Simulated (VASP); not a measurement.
# TbCd (Pm-3m) in VASP: single point with PBEsol

Aim: the single point of TbCd with PBEsol.

All numbers are computed with VASP 6.6.1; they aren't measurements. Logs are shortened: lines on timing, memory, paths and dates and some standing lists are left out, and cuts for length are marked.

### 1 The cell of the first run

The structure is cubic, space group Pm-3m (No. 221). Conventional cell: a = 3.878 Å, b = 3.878 Å, c = 3.878 Å, α = 90.00°, β = 90.00°, γ = 90.00°. Tb (site symmetry m-3m) has 8 Cd at 3.36 Å and 6 Tb at 3.88 Å within 4.4 Å. Within 4.4 Å of Cd (site symmetry m-3m) lie 8 Tb at 3.36 Å and 6 Cd at 3.88 Å.

### 2 Single point, PBEsol, collinear spin, ferromagnetic start

Contents of INCAR:

```
SYSTEM = TbCd
PREC     = Accurate       ! precision mode
ENCUT    = 600            ! plane-wave cutoff, eV
EDIFF    = 1E-6           ! SCF threshold, eV
ISMEAR   = -1             ! smearing method
SIGMA    = 0.1            ! smearing width, eV
LREAL    = .False.        ! projectors in reciprocal space
LASPH    = .True.         ! aspherical terms in the spheres
NELM     = 200            ! most SCF steps
ALGO     = Normal         ! electronic algorithm
ISIF     = 2              ! what is computed and relaxed
LWAVE    = .False.        ! write WAVECAR
LCHARG   = .False.        ! write CHGCAR
ISPIN    = 2              ! spin polarisation
MAGMOM   = 6 0            ! initial moments
LORBIT   = 11             ! projections on sites
LMAXMIX  = 6              ! l up to which the mixer works
GGA      = PS             ! functional
NBANDS   = 26             ! bands
GGA_COMPAT= .False.
```

Contents of KPOINTS:

```
regular mesh
0
Gamma
  8 8 8
  0 0 0
```

Contents of POSCAR:

```
TbCd
1.0
    3.8777545953      0.0000000000      0.0000000000
    0.0000000000      3.8777545953      0.0000000000
    0.0000000000      0.0000000000      3.8777545953
Tb Cd
1 1
Direct
    0.0000000000      0.0000000000      0.0000000000
    0.5000000000      0.5000000000      0.5000000000
```

Potentials or basis: VASP PAW PBE potentials, release 64 (Tb, Cd).

Started as:

```sh
$ cat potpaw_PBE.64/Tb/POTCAR potpaw_PBE.64/Cd/POTCAR > POTCAR
$ mpirun -np 1 vasp_std > vasp.out
```

OUTCAR:

```text
SYSTEM = TbCd
   PREC = Accurate
   ENCUT = 600
   EDIFF = 1E-6
   ISMEAR = -1
   LREAL = .False.
   LASPH = .True.
   NELM = 200
   ISIF = 2
   ISPIN = 2
   LORBIT = 11
   GGA = PS

 ion  position               nearest neighbor table
   1  0.000  0.000  0.000-   2 3.36   2 3.36   2 3.36   2 3.36   2 3.36   2 3.36   2 3.36   2 3.36

   2  0.500  0.500  0.500-   1 3.36   1 3.36   1 3.36   1 3.36   1 3.36   1 3.36   1 3.36   1 3.36

  LATTYP: Found a simple cubic cell.
 ALAT       =     3.8777545953

  Lattice vectors:

 A1 = (   3.8777545953,   0.0000000000,   0.0000000000)
 A2 = (   0.0000000000,   3.8777545953,   0.0000000000)
 A3 = (   0.0000000000,   0.0000000000,   3.8777545953)

Analysis of symmetry for initial positions (statically):
=====================================================================
 Subroutine PRICEL returns:
 Original cell was already a primitive cell.

 Routine SETGRP: Setting up the symmetry group for a
 simple cubic supercell.

 Subroutine GETGRP returns: Found 48 space group operations
 (whereof 48 operations were pure point group operations)
 out of a pool of 48 trial point group operations.

The static configuration has the point symmetry O_h .

Analysis of symmetry for dynamics (positions and initial velocities):
=====================================================================
 Subroutine PRICEL returns:
 Original cell was already a primitive cell.

 Routine SETGRP: Setting up the symmetry group for a
 simple cubic supercell.

 Subroutine GETGRP returns: Found 48 space group operations
 (whereof 48 operations were pure point group operations)
 out of a pool of 48 trial point group operations.

The dynamic configuration has the point symmetry O_h .

Analysis of structural, dynamic, and magnetic symmetry:
=====================================================================
 Subroutine PRICEL returns:
 Original cell was already a primitive cell.

 Routine SETGRP: Setting up the symmetry group for a
 simple cubic supercell.

 Subroutine GETGRP returns: Found 48 space group operations
 (whereof 48 operations were pure point group operations)
 out of a pool of 48 trial point group operations.

The overall configuration has the point symmetry O_h .

 Subroutine INISYM returns: Found 48 space group operations
 (whereof 48 operations are pure point group operations),
 and found     1 'primitive' translations

----------------------------------------------------------------------------------------

                                     Primitive cell

  volume of cell :      58.3097

  direct lattice vectors                    reciprocal lattice vectors
     3.877754595  0.000000000  0.000000000     0.257881198  0.000000000  0.000000000
     0.000000000  3.877754595  0.000000000     0.000000000  0.257881198  0.000000000
     0.000000000  0.000000000  3.877754595     0.000000000  0.000000000  0.257881198

  length of vectors
     3.877754595  3.877754595  3.877754595     0.257881198  0.257881198  0.257881198

  position of ions in fractional coordinates (direct lattice)
     0.000000000  0.000000000  0.000000000
     0.500000000  0.500000000  0.500000000

  ion indices of the primitive-cell ions
   primitive index   ion index
                 1           1
                 2           2

----------------------------------------------------------------------------------------

 KPOINTS: regular mesh

Automatic generation of k-mesh.
 Grid dimensions read from file:
 generate k-points for:    8    8    8

 Generating k-lattice:

  Cartesian coordinates                     Fractional coordinates (reciprocal lattice)
     0.032235150  0.000000000  0.000000000     0.125000000  0.000000000  0.000000000
     0.000000000  0.032235150  0.000000000     0.000000000  0.125000000  0.000000000
     0.000000000  0.000000000  0.032235150     0.000000000  0.000000000  0.125000000

  Length of vectors
     0.032235150  0.032235150  0.032235150

  Shift w.r.t. Gamma in fractional coordinates (k-lattice)
     0.000000000  0.000000000  0.000000000

 Subroutine IBZKPT returns following result:
 ===========================================

 Found     35 irreducible k-points:

 Following reciprocal coordinates:
            Coordinates               Weight
  0.000000  0.000000  0.000000      1.000000
  0.125000  0.000000  0.000000      6.000000
  0.250000  0.000000  0.000000      6.000000
  0.375000  0.000000  0.000000      6.000000
  0.500000  0.000000  0.000000      3.000000
  0.125000  0.125000  0.000000     12.000000
[... 16 lines left out ...]
  0.375000  0.375000  0.125000     24.000000
  0.500000  0.375000  0.125000     24.000000
 [... further k-points ...]
   k-points           NKPTS =     35   k-points in BZ     NKDIM =     35   number of bands    NBANDS=     26
   number of dos      NEDOS =    301   number of ions     NIONS =      2
   total plane-waves  NPLWV =  32768
   dimension x,y,z NGX =    32 NGY =   32 NGZ =   32
   dimension x,y,z NGXF=    64 NGYF=   64 NGZF=   64
   ions per type =               1   1
   NGX,Y,Z   is equivalent  to a cutoff of  13.72, 13.72, 13.72 a.u.
   NGXF,Y,Z  is equivalent  to a cutoff of  27.44, 27.44, 27.44 a.u.
 SYSTEM =  TbCd
   PREC   = accura    normal or accurate (medium, high low for compatibility)
   ISTART =      0    job   : 0-new  1-cont  2-samecut
   ICHARG =      2    charge: 1-file 2-atom 10-const
   ISPIN  =      2    spin polarized calculation?
   LNONCOLLINEAR =      F non collinear calculations
   LSORBIT =      F    spin-orbit coupling
   LASPH  =      T    aspherical Exc in radial PAW
   ENCUT  =  600.0 eV  44.10 Ry    6.64 a.u.   7.74  7.74  7.74*2*pi/ulx,y,z
   NELM   =    200;   NELMIN=  2; NELMDL= -5     # of ELM steps
   EDIFF  = 0.1E-05   stopping-criterion for ELM
   LREAL  =      F    real-space projection
   EDIFFG = 0.1E-04   stopping-criterion for IOM
   NSW    =      0    number of steps for IOM
   IBRION =     -1    ionic relax: 0-MD 1-quasi-New 2-CG
   NFREE  =      0    steps in history (QN), initial steepest desc. (CG)
   ISIF   =      2    stress and relaxation
   ISYM   =      2    0-nonsym 1-usesym 2-fastsym
   POTIM  = 0.5000    time-step for ionic-motion
   TEBEG  =    0.0;   TEEND  =   0.0 temperature during run
   PSTRESS=    0.0 pullay stress
   NELECT =      31.0000    total number of electrons
   NUPDOWN=      -1.0000    fix difference up-down
   EMIN   =  10.00;   EMAX   =-10.00  energy-range for DOS
   EFERMI =   0.00;   METHOD = LEGACY
   ISMEAR =    -1;   SIGMA  =   0.10  broadening in eV -4-tet -1-fermi 0-gaus
   EFERMI_NEDOS =   21; number of points for ismear=-14 and -15
   IALGO  =     38    algorithm
   IMIX   =      4    mixing-type and parameters
     AMIX     =   0.40;   BMIX     =  1.00
     AMIX_MAG =   1.60;   BMIX_MAG =  1.00
  volume/ion in A,a.u.               =      29.15       196.75
  Fermi-wavevector in a.u.,A,eV,Ry     =   1.326218  2.506190 23.930681  1.758855
  Thomas-Fermi vector in A             =   2.455622
   LORBIT       =     11    0 simple, 1 ext, 2 COOP (PROOUT), +10 PAW based schemes
   GGA     = PS    functional components
   LHFCALC =     F    Hartree Fock is set to
   AEXX    =    0.0000 exact exchange contribution
   IVDW    =     0    specifies the selected vdW correction
   LEPSILON=     F    determine dielectric tensor
   LRPA    =     F    only Hartree local field effects (RPA)
 spin polarized calculation
  energy-cutoff  :      600.00
  volume of cell :       58.31
 maximum number of plane-waves:      1964
 NGX is ok and might be reduce to    32
   NGX = 15   NGY = 15   NGZ = 15

 number of electron      31.0000006 magnetization       5.9537286

 Free energy of the ion-electron system (eV)
  ---------------------------------------------------
  ext. energy  EPLUGINS =         0.00000000
  ---------------------------------------------------
  free energy    TOTEN  =       -11.71481062 eV

  energy without entropy =      -11.36885245  energy(sigma->0) =      -11.54183154

 E-fermi :   2.2953     XC(G=0): -10.2199

 val. band max:        2.2944986516   @ k =   0.2500   0.2500   0.1250
 cond. band min:       2.3010384421   @ k =   0.3750   0.3750   0.3750
 fundamental gap:      0.0065397905
 Fermi energy:         2.2953444849

 spin component 1

 k-point     1 :       0.0000    0.0000    0.0000
  band No.  band energies     occupation
      1     -44.1106      1.00000
      2     -20.6605      1.00000
      3     -20.6605      1.00000
      4     -20.6605      1.00000
      5      -6.2252      1.00000
      6      -6.2252      1.00000
[... 18 lines left out ...]
     25       6.5159      0.00000
     26       9.4068      0.00000
[... 644 lines left out ...]
      4     -20.6573      1.00000
      5      -6.2222      1.00000
      6      -6.1164      1.00000
[... 18 lines left out ...]
     25       8.1182      0.00000
     26      10.2801      0.00000

 [... further k-points ...]

 spin component 2

 k-point     1 :       0.0000    0.0000    0.0000
  band No.  band energies     occupation
      1     -41.5733      1.00000
      2     -18.8078      1.00000
      3     -18.8078      1.00000
      4     -18.8078      1.00000
      5      -6.2179      1.00000
      6      -6.2179      1.00000
[... 18 lines left out ...]
     25       6.8190      0.00000
     26       9.8324      0.00000
[... 644 lines left out ...]
      4     -18.8027      1.00000
      5      -6.2100      1.00000
      6      -6.1102      1.00000
[... 18 lines left out ...]
     25       8.8453      0.00000
     26      10.7979      0.00000

 [... further k-points ...]
[... 5 lines left out ...]
  --------------------------------------------------------------------------------------
  -------------------------------------------------------------------------------------
  Total       -1.8837145     -1.8837145     -1.8837145      0.0000000     -0.0000000      0.0000000
  in kB      -51.7588598    -51.7588598    -51.7588598      0.0000000     -0.0000000      0.0000000
  external PRESSURE =     -51.7588598 kB  Pullay stress =       0.0000000 kB

 VOLUME and BASIS-vectors are now :
 -----------------------------------------------------------------------------
  energy-cutoff  :      600.00
  volume of cell :       58.31
      direct lattice vectors                 reciprocal lattice vectors
     3.877754595  0.000000000  0.000000000     0.257881198  0.000000000  0.000000000
     0.000000000  3.877754595  0.000000000     0.000000000  0.257881198  0.000000000
     0.000000000  0.000000000  3.877754595     0.000000000  0.000000000  0.257881198

 POSITION                                       TOTAL-FORCE (eV/Angst)
 -----------------------------------------------------------------------------------
      0.00000      0.00000      0.00000         0.000000      0.000000      0.000000
      1.93888      1.93888      1.93888         0.000000      0.000000      0.000000
 -----------------------------------------------------------------------------------
    total drift:                                0.000000      0.000000     -0.000000

  FREE ENERGIE OF THE ION-ELECTRON SYSTEM (eV)
  ---------------------------------------------------
  free  energy   TOTEN  =       -11.7148106232 eV

  energy  without entropy=      -11.3688524494  energy(sigma->0) =      -11.54183154

 total charge

# of ion       s       p       d       f       tot
--------------------------------------------------
    1        2.051   5.614   0.391   8.182  16.237
    2        0.589   0.309   9.440   0.000  10.338
--------------------------------------------------
tot          2.640   5.923   9.831   8.182  26.576

 magnetization (x)

# of ion       s       p       d       f       tot
--------------------------------------------------
    1       -0.000  -0.045   0.085   5.624   5.663
    2       -0.014   0.011   0.002   0.000  -0.001
--------------------------------------------------
tot         -0.014  -0.035   0.087   5.624   5.662
```

Wall time 6.3 min (1 thread of Intel Xeon 8481C, shared host); peak memory 0.29 GiB.

What came out:

```yaml
Free_energy: -11.7148 eV
Pressure: -5.2 GPa
Net_moment: 5.95 μB per cell
Site_moments: Tb +5.66; Cd -0.00 μB
Valence_electrons_inside_the_program's_atomic_spheres: Tb 16.24; Cd 10.34
```

Caveat: the magnetic or orbital state may not be the lowest; the cell stands under tension; the PAW data sets were made with another functional, which shifts forces and pressure a little; spin-orbit coupling is left out, which moves the levels of the heavy elements; semilocal functionals describe open f shells poorly, which spoils levels, moments and volumes. The state reached can hang on the start; a lower one may exist.
